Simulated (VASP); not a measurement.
# Cu3Pt (Pm-3m) in VASP: further runs

Cu3Pt is run at these levels: r2SCAN; tasks: single point.

All numbers are computed with VASP 6.6.1; they aren't measurements. Logs are shortened: lines on timing, memory, paths and dates and some standing lists are left out, and cuts for length are marked.

**1. The cell of the first run**

It takes space group Pm-3m (No. 221, cubic). Conventional cell: a = 3.684 Å, b = 3.684 Å, c = 3.684 Å, α = 90.00°, β = 90.00°, γ = 90.00°. Cu (site symmetry 4/mmm) has 8 Cu at 2.60 Å and 4 Pt at 2.60 Å within 3.4 Å. Within 3.4 Å of Pt (site symmetry m-3m) lie 12 Cu at 2.60 Å.

**2. Single point, r2SCAN**

The input, POSCAR:

```
Cu3Pt
1.0
    3.6836389799      0.0000000000      0.0000000000
    0.0000000000      3.6836389799      0.0000000000
    0.0000000000      0.0000000000      3.6836389799
Cu Pt
3 1
Direct
    0.0000000000      0.5000000000      0.5000000000
    0.5000000000      0.0000000000      0.5000000000
    0.5000000000      0.5000000000      0.0000000000
    0.0000000000      0.0000000000      0.0000000000
```

The input, INCAR.step1:

```
  ALGO = Normal
  EDIFF = 1E-4
  ENCUT = 520
  GGA = PE
  ISMEAR = 0
  LASPH = True
  LCHARG = False
  LREAL = False
  LWAVE = True
  NBANDS = 30
  NELM = 100
  PREC = Accurate
  SIGMA = 0.1
```

The input, INCAR.step2:

```
  ALGO = Normal
  EDIFF = 1E-6
  ENCUT = 520
  ISIF = 2
  ISMEAR = 0
  ISTART = 1
  LASPH = True
  LCHARG = False
  LMIXTAU = True
  LREAL = False
  LWAVE = False
  METAGGA = R2SCAN
  NBANDS = 30
  NELM = 100
  PREC = Accurate
  SIGMA = 0.1
```

The input, KPOINTS:

```
k-points
0
Gamma
  12 12 12
```

Potentials or basis: VASP PAW PBE potentials, release 64 (Cu, Pt).

The run is started by

```
$ cat potpaw_PBE.64/Cu/POTCAR potpaw_PBE.64/Pt/POTCAR > POTCAR
$ cp INCAR.step1 INCAR
$ mpirun -np 1 vasp_std > vasp.out
$ cp INCAR.step2 INCAR
$ mpirun -np 1 vasp_std > vasp.out
```

OUTCAR:

```text
EDIFF = 1E-6
   ENCUT = 520
   ISIF = 2
   ISMEAR = 0
   ISTART = 1
   LASPH = True
   LREAL = False
   METAGGA = R2SCAN
   NELM = 100
   PREC = Accurate

 ion  position               nearest neighbor table
   1  0.000  0.500  0.500-   2 2.60   3 2.60   4 2.60   3 2.60   4 2.60   2 2.60   4 2.60   4 2.60
                             2 2.60   3 2.60   3 2.60   2 2.60
   2  0.500  0.000  0.500-   1 2.60   3 2.60   4 2.60   3 2.60   4 2.60   1 2.60   3 2.60   3 2.60
                             1 2.60   4 2.60   4 2.60   1 2.60
   3  0.500  0.500  0.000-   1 2.60   2 2.60   4 2.60   1 2.60   2 2.60   2 2.60   4 2.60   2 2.60
                             1 2.60   4 2.60   1 2.60   4 2.60
   4  0.000  0.000  0.000-   1 2.60   2 2.60   3 2.60   1 2.60   2 2.60   1 2.60   3 2.60   1 2.60
                             2 2.60   3 2.60   2 2.60   3 2.60

  LATTYP: Found a simple cubic cell.
 ALAT       =     3.6836389799

  Lattice vectors:

 A1 = (   3.6836389799,   0.0000000000,   0.0000000000)
 A2 = (   0.0000000000,   3.6836389799,   0.0000000000)
 A3 = (   0.0000000000,   0.0000000000,   3.6836389799)

Analysis of symmetry for initial positions (statically):
=====================================================================
 Subroutine PRICEL returns:
 Original cell was already a primitive cell.

 Routine SETGRP: Setting up the symmetry group for a
 simple cubic supercell.

 Subroutine GETGRP returns: Found 48 space group operations
 (whereof 48 operations were pure point group operations)
 out of a pool of 48 trial point group operations.

The static configuration has the point symmetry O_h .

Analysis of symmetry for dynamics (positions and initial velocities):
=====================================================================
 Subroutine PRICEL returns:
 Original cell was already a primitive cell.

 Routine SETGRP: Setting up the symmetry group for a
 simple cubic supercell.

 Subroutine GETGRP returns: Found 48 space group operations
 (whereof 48 operations were pure point group operations)
 out of a pool of 48 trial point group operations.

The dynamic configuration has the point symmetry O_h .

 Subroutine INISYM returns: Found 48 space group operations
 (whereof 48 operations are pure point group operations),
 and found     1 'primitive' translations

----------------------------------------------------------------------------------------

                                     Primitive cell

  volume of cell :      49.9840

  direct lattice vectors                    reciprocal lattice vectors
     3.683638980  0.000000000  0.000000000     0.271470686  0.000000000  0.000000000
     0.000000000  3.683638980  0.000000000     0.000000000  0.271470686  0.000000000
     0.000000000  0.000000000  3.683638980     0.000000000  0.000000000  0.271470686

  length of vectors
     3.683638980  3.683638980  3.683638980     0.271470686  0.271470686  0.271470686

  position of ions in fractional coordinates (direct lattice)
     0.000000000  0.500000000  0.500000000
     0.500000000  0.000000000  0.500000000
     0.500000000  0.500000000  0.000000000
     0.000000000  0.000000000  0.000000000

  ion indices of the primitive-cell ions
   primitive index   ion index
                 1           1
                 2           2
                 3           3
                 4           4

----------------------------------------------------------------------------------------

 KPOINTS: k-points

Automatic generation of k-mesh.
 Grid dimensions read from file:
 generate k-points for:   12   12   12

 Generating k-lattice:

  Cartesian coordinates                     Fractional coordinates (reciprocal lattice)
     0.022622557  0.000000000  0.000000000     0.083333333  0.000000000  0.000000000
     0.000000000  0.022622557  0.000000000     0.000000000  0.083333333  0.000000000
     0.000000000  0.000000000  0.022622557     0.000000000  0.000000000  0.083333333

  Length of vectors
     0.022622557  0.022622557  0.022622557

  Shift w.r.t. Gamma in fractional coordinates (k-lattice)
     0.000000000  0.000000000  0.000000000

 Subroutine IBZKPT returns following result:
 ===========================================

 Found     84 irreducible k-points:

 Following reciprocal coordinates:
            Coordinates               Weight
  0.000000  0.000000  0.000000      1.000000
  0.083333  0.000000  0.000000      6.000000
  0.166667  0.000000  0.000000      6.000000
  0.250000  0.000000  0.000000      6.000000
  0.333333  0.000000  0.000000      6.000000
  0.416667  0.000000  0.000000      6.000000
[... 16 lines left out ...]
  0.333333  0.333333  0.000000     12.000000
  0.416667  0.333333  0.000000     24.000000
 [... further k-points ...]
   k-points           NKPTS =     84   k-points in BZ     NKDIM =     84   number of bands    NBANDS=     30
   number of dos      NEDOS =    301   number of ions     NIONS =      4
   total plane-waves  NPLWV =  21952
   dimension x,y,z NGX =    28 NGY =   28 NGZ =   28
   dimension x,y,z NGXF=    56 NGYF=   56 NGZF=   56
   ions per type =               3   1
   NGX,Y,Z   is equivalent  to a cutoff of  12.64, 12.64, 12.64 a.u.
   NGXF,Y,Z  is equivalent  to a cutoff of  25.27, 25.27, 25.27 a.u.
 SYSTEM =  unknown system
   PREC   = accura    normal or accurate (medium, high low for compatibility)
   ISTART =      1    job   : 0-new  1-cont  2-samecut
   ICHARG =      0    charge: 1-file 2-atom 10-const
   ISPIN  =      1    spin polarized calculation?
   LNONCOLLINEAR =      F non collinear calculations
   LSORBIT =      F    spin-orbit coupling
   LASPH  =      T    aspherical Exc in radial PAW
   ENCUT  =  520.0 eV  38.22 Ry    6.18 a.u.   6.85  6.85  6.85*2*pi/ulx,y,z
   NELM   =    100;   NELMIN=  2; NELMDL=  0     # of ELM steps
   EDIFF  = 0.1E-05   stopping-criterion for ELM
   LREAL  =      F    real-space projection
   EDIFFG = 0.1E-04   stopping-criterion for IOM
   NSW    =      0    number of steps for IOM
   IBRION =     -1    ionic relax: 0-MD 1-quasi-New 2-CG
   NFREE  =      0    steps in history (QN), initial steepest desc. (CG)
   ISIF   =      2    stress and relaxation
   ISYM   =      2    0-nonsym 1-usesym 2-fastsym
   POTIM  = 0.5000    time-step for ionic-motion
   TEBEG  =    0.0;   TEEND  =   0.0 temperature during run
   PSTRESS=    0.0 pullay stress
   NELECT =      43.0000    total number of electrons
   NUPDOWN=      -1.0000    fix difference up-down
   EMIN   =  10.00;   EMAX   =-10.00  energy-range for DOS
   EFERMI =   0.00;   METHOD = LEGACY
   ISMEAR =     0;   SIGMA  =   0.10  broadening in eV -4-tet -1-fermi 0-gaus
   EFERMI_NEDOS =   21; number of points for ismear=-14 and -15
   IALGO  =     38    algorithm
   IMIX   =      4    mixing-type and parameters
     AMIX     =   0.40;   BMIX     =  1.00
     AMIX_MAG =   1.60;   BMIX_MAG =  1.00
  volume/ion in A,a.u.               =      12.50        84.33
  Fermi-wavevector in a.u.,A,eV,Ry     =   1.556995  2.942294 32.983704  2.424234
  Thomas-Fermi vector in A             =   2.660710
   LORBIT       =      0    0 simple, 1 ext, 2 COOP (PROOUT), +10 PAW based schemes
   METAGGA = R2SCAN    functional components
   LHFCALC =     F    Hartree Fock is set to
   AEXX    =    0.0000 exact exchange contribution
   IVDW    =     0    specifies the selected vdW correction
   LEPSILON=     F    determine dielectric tensor
   LRPA    =     F    only Hartree local field effects (RPA)
 non-spin polarized calculation
 Gauss-broadening in eV      SIGMA  =   0.10
  energy-cutoff  :      520.00
  volume of cell :       49.98
 maximum number of plane-waves:      1376
 NGX is ok and might be reduce to    28
   NGX = 13   NGY = 13   NGZ = 13

 number of electron      43.0000102 magnetization

 Free energy of the ion-electron system (eV)
  ---------------------------------------------------
  ext. energy  EPLUGINS =         0.00000000
  ---------------------------------------------------
  free energy    TOTEN  =       -84.63151292 eV

  energy without entropy =      -84.62473870  energy(sigma->0) =      -84.62812581

 E-fermi :   8.2482     XC(G=0): -14.0321

 val. band max:        8.2313776055   @ k =   0.4167   0.2500   0.2500
 cond. band min:       8.2490507878   @ k =   0.4167   0.3333   0.0833
 fundamental gap:      0.0176731823
 Fermi energy:         8.2482044178

 k-point     1 :       0.0000    0.0000    0.0000
  band No.  band energies     occupation
      1      -1.3505      2.00000
      2       2.5318      2.00000
      3       2.5318      2.00000
      4       3.4342      2.00000
      5       3.4342      2.00000
      6       3.4342      2.00000
[... 22 lines left out ...]
     29      20.7387      0.00000
     30      20.7387      0.00000

 k-point     2 :       0.0833    0.0000    0.0000
  band No.  band energies     occupation
      1      -1.2586      2.00000
      2       2.5745      2.00000
      3       2.5763      2.00000
      4       3.4608      2.00000
      5       3.4659      2.00000
      6       3.4659      2.00000
[... 22 lines left out ...]
     29      20.7179      0.00000
     30      20.7179      0.00000

 k-point     3 :       0.1667    0.0000    0.0000
  band No.  band energies     occupation
      1      -0.9868      2.00000
      2       2.6884      2.00000
      3       2.6967      2.00000
      4       3.5383      2.00000
      5       3.5607      2.00000
      6       3.5607      2.00000
[... 22 lines left out ...]
     29      20.3945      0.00000
     30      20.5130      0.00000

 k-point     4 :       0.2500    0.0000    0.0000
  band No.  band energies     occupation
      1      -0.5478      2.00000
      2       2.7889      2.00000
      3       2.8784      2.00000
      4       3.6586      2.00000
      5       3.7170      2.00000
      6       3.7170      2.00000
[... 22 lines left out ...]
     29      20.1330      0.00000
     30      20.3561      0.00000

 k-point     5 :       0.3333    0.0000    0.0000
  band No.  band energies     occupation
      1       0.0309      2.00000
      2       2.7247      2.00000
      3       3.0828      2.00000
      4       3.8053      2.00000
      5       3.9287      2.00000
      6       3.9287      2.00000
[... 22 lines left out ...]
     29      19.2889      0.00000
     30      20.2404      0.00000
[... 526 lines left out ...]
     29      21.8101      0.00000
     30      22.1844      0.00000

 k-point    22 :       0.5000    0.2500    0.0000
  band No.  band energies     occupation
      1       1.8532      2.00000
      2       2.3530      2.00000
      3       3.7577      2.00000
      4       4.0515      2.00000
      5       4.1501      2.00000
      6       4.3233      2.00000
[... 22 lines left out ...]
     29      22.1239      0.00000
     30      22.6604      0.00000

 k-point    23 :       0.3333    0.3333    0.0000
  band No.  band energies     occupation
      1       1.2669      2.00000
      2       3.1156      2.00000
      3       3.6963      2.00000
      4       4.0413      2.00000
      5       4.0421      2.00000
      6       4.2677      2.00000
[... 22 lines left out ...]
     29      20.7261      0.00000
     30      21.3718      0.00000

 k-point    24 :       0.4167    0.3333    0.0000
  band No.  band energies     occupation
      1       1.8447      2.00000
      2       2.8982      2.00000
      3       3.8563      2.00000
      4       4.0752      2.00000
      5       4.1600      2.00000
      6       4.3355      2.00000
[... 22 lines left out ...]
     29      21.2049      0.00000
     30      21.5958      0.00000

 [... further k-points ...]

------------------------ aborting loop because EDIFF is reached ----------------------------------------

  FORCE on cell =-STRESS in cart. coord.  units (eV):
  Direction    XX          YY          ZZ          XY          YZ          ZX
  --------------------------------------------------------------------------------------
  -------------------------------------------------------------------------------------
  Total        0.2552369      0.2552369      0.2552369     -0.0000000      0.0000000     -0.0000000
  in kB        8.1813091      8.1813091      8.1813091     -0.0000000      0.0000000     -0.0000000
  external PRESSURE =       8.1813091 kB  Pullay stress =       0.0000000 kB

 VOLUME and BASIS-vectors are now :
 -----------------------------------------------------------------------------
  energy-cutoff  :      520.00
  volume of cell :       49.98
      direct lattice vectors                 reciprocal lattice vectors
     3.683638980  0.000000000  0.000000000     0.271470686  0.000000000  0.000000000
     0.000000000  3.683638980  0.000000000     0.000000000  0.271470686  0.000000000
     0.000000000  0.000000000  3.683638980     0.000000000  0.000000000  0.271470686

 POSITION                                       TOTAL-FORCE (eV/Angst)
 -----------------------------------------------------------------------------------
      0.00000      1.84182      1.84182         0.000000      0.000000      0.000000
      1.84182      0.00000      1.84182         0.000000      0.000000      0.000000
      1.84182      1.84182      0.00000         0.000000      0.000000      0.000000
      0.00000      0.00000      0.00000         0.000000      0.000000      0.000000
 -----------------------------------------------------------------------------------
    total drift:                                0.000000      0.000000      0.000000

  FREE ENERGIE OF THE ION-ELECTRON SYSTEM (eV)
  ---------------------------------------------------
  free  energy   TOTEN  =       -84.6315129193 eV

  energy  without entropy=      -84.6247387046  energy(sigma->0) =      -84.62812581
```

It took 3.1 min on 1 thread of AMD EPYC 9R45 (Zen 5), shared host; peak memory 0.22 GiB.

Results:

```
Free energy            : -84.6315 eV
Pressure               : 0.8 GPa
Band gap on the k mesh : zero (an odd number of electrons rules out a gap without spin polarisation)
```

Levels at points of the mesh, in eV from the Fermi level:
| k point | band 19 | band 20 | band 21 | band 22 | band 23 | band 24 | band 25 | band 26 |
| --- | --- | --- | --- | --- | --- | --- | --- | --- |
| (0.00, 0.00, 0.00) | -0.09 | -0.09 | -0.09 | 2.06 | 2.06 | 2.06 | 7.61 | 9.63 |
| (0.50, 0.00, 0.00) | -1.55 | -1.27 | -1.16 | -0.14 | 7.09 | 7.09 | 8.10 | 8.10 |
| (0.50, 0.50, 0.00) | -1.58 | -1.58 | -0.02 | -0.02 | 0.90 | 1.95 | 9.65 | 10.96 |
| (0.50, 0.50, 0.50) | -0.78 | -0.52 | -0.52 | -0.33 | -0.33 | -0.33 | 4.03 | 5.97 |

Caveat: the PAW data sets were made with another functional, which shifts forces and pressure a little; spin-orbit coupling is left out, which moves the levels of the heavy elements.

**3. Single point, r2SCAN**

This run uses another cell than the first one, of 12.77 Å³/atom.

The input, POSCAR:

```
Cu3Pt
1.0
    3.7100000000      0.0000000000      0.0000000000
    0.0000000000      3.7100000000      0.0000000000
    0.0000000000      0.0000000000      3.7100000000
Cu Pt
3 1
Direct
    0.0000000000      0.5000000000      0.5000000000
    0.5000000000      0.0000000000      0.5000000000
    0.5000000000      0.5000000000      0.0000000000
    0.0000000000      0.0000000000      0.0000000000
```

The input, INCAR.step1:

```
PREC = Accurate ; ENCUT = 520
ISMEAR = 0 ; SIGMA = 0.1
LREAL = False ; LASPH = True
NELM = 60 ; NBANDS = 30
GGA = PE ; ALGO = Normal
EDIFF = 1E-4 ; LWAVE = True
LCHARG = False
```

The input, INCAR.step2:

```
PREC = Accurate ; ENCUT = 520
EDIFF = 1E-6 ; ISMEAR = 0
SIGMA = 0.1 ; LREAL = False
LASPH = True ; NELM = 60
ALGO = Normal ; ISIF = 2
LWAVE = False ; LCHARG = False
METAGGA = R2SCAN ; LMIXTAU = True
NBANDS = 30 ; ISTART = 1
```

The input, KPOINTS:

```
Automatic mesh
0
Gamma
  12 12 12
```

Potentials or basis: VASP PAW PBE potentials, release 64 (Cu, Pt).

The run is started by

```
$ cat potpaw_PBE.64/Cu/POTCAR potpaw_PBE.64/Pt/POTCAR > POTCAR
$ cp INCAR.step1 INCAR
$ mpirun -np 1 vasp_std > vasp.out
$ cp INCAR.step2 INCAR
$ mpirun -np 1 vasp_std > vasp.out
```

Run time: 2.9 min. Hardware: 1 thread of AMD EPYC 9R45 (Zen 5), shared host; peak memory 0.22 GiB.

Results (log left out):

| Property | Result |
| --- | --- |
| Free energy | -84.6242 eV |
| Pressure | -3.1 GPa |
| Band gap on the k mesh | zero (an odd number of electrons rules out a gap without spin polarisation) |

Levels at points of the mesh, in eV from the Fermi level:
| k point | band 20 | band 21 | band 22 | band 23 | band 24 | band 25 |
| --- | --- | --- | --- | --- | --- | --- |
| (0.00, 0.00, 0.00) | -0.10 | -0.10 | 2.08 | 2.08 | 2.08 | 7.46 |
| (0.50, 0.00, 0.00) | -1.25 | -1.14 | -0.15 | 7.01 | 7.01 | 7.99 |
| (0.50, 0.50, 0.00) | -1.54 | -0.03 | -0.03 | 0.87 | 1.90 | 9.54 |
| (0.50, 0.50, 0.50) | -0.52 | -0.52 | -0.26 | -0.26 | -0.26 | 3.90 |

Caveat: the cell stands under tension; the PAW data sets were made with another functional, which shifts forces and pressure a little; spin-orbit coupling is left out, which moves the levels of the heavy elements.

The gap in the log of VASP goes by the Fermi energy; the results here count the filled bands.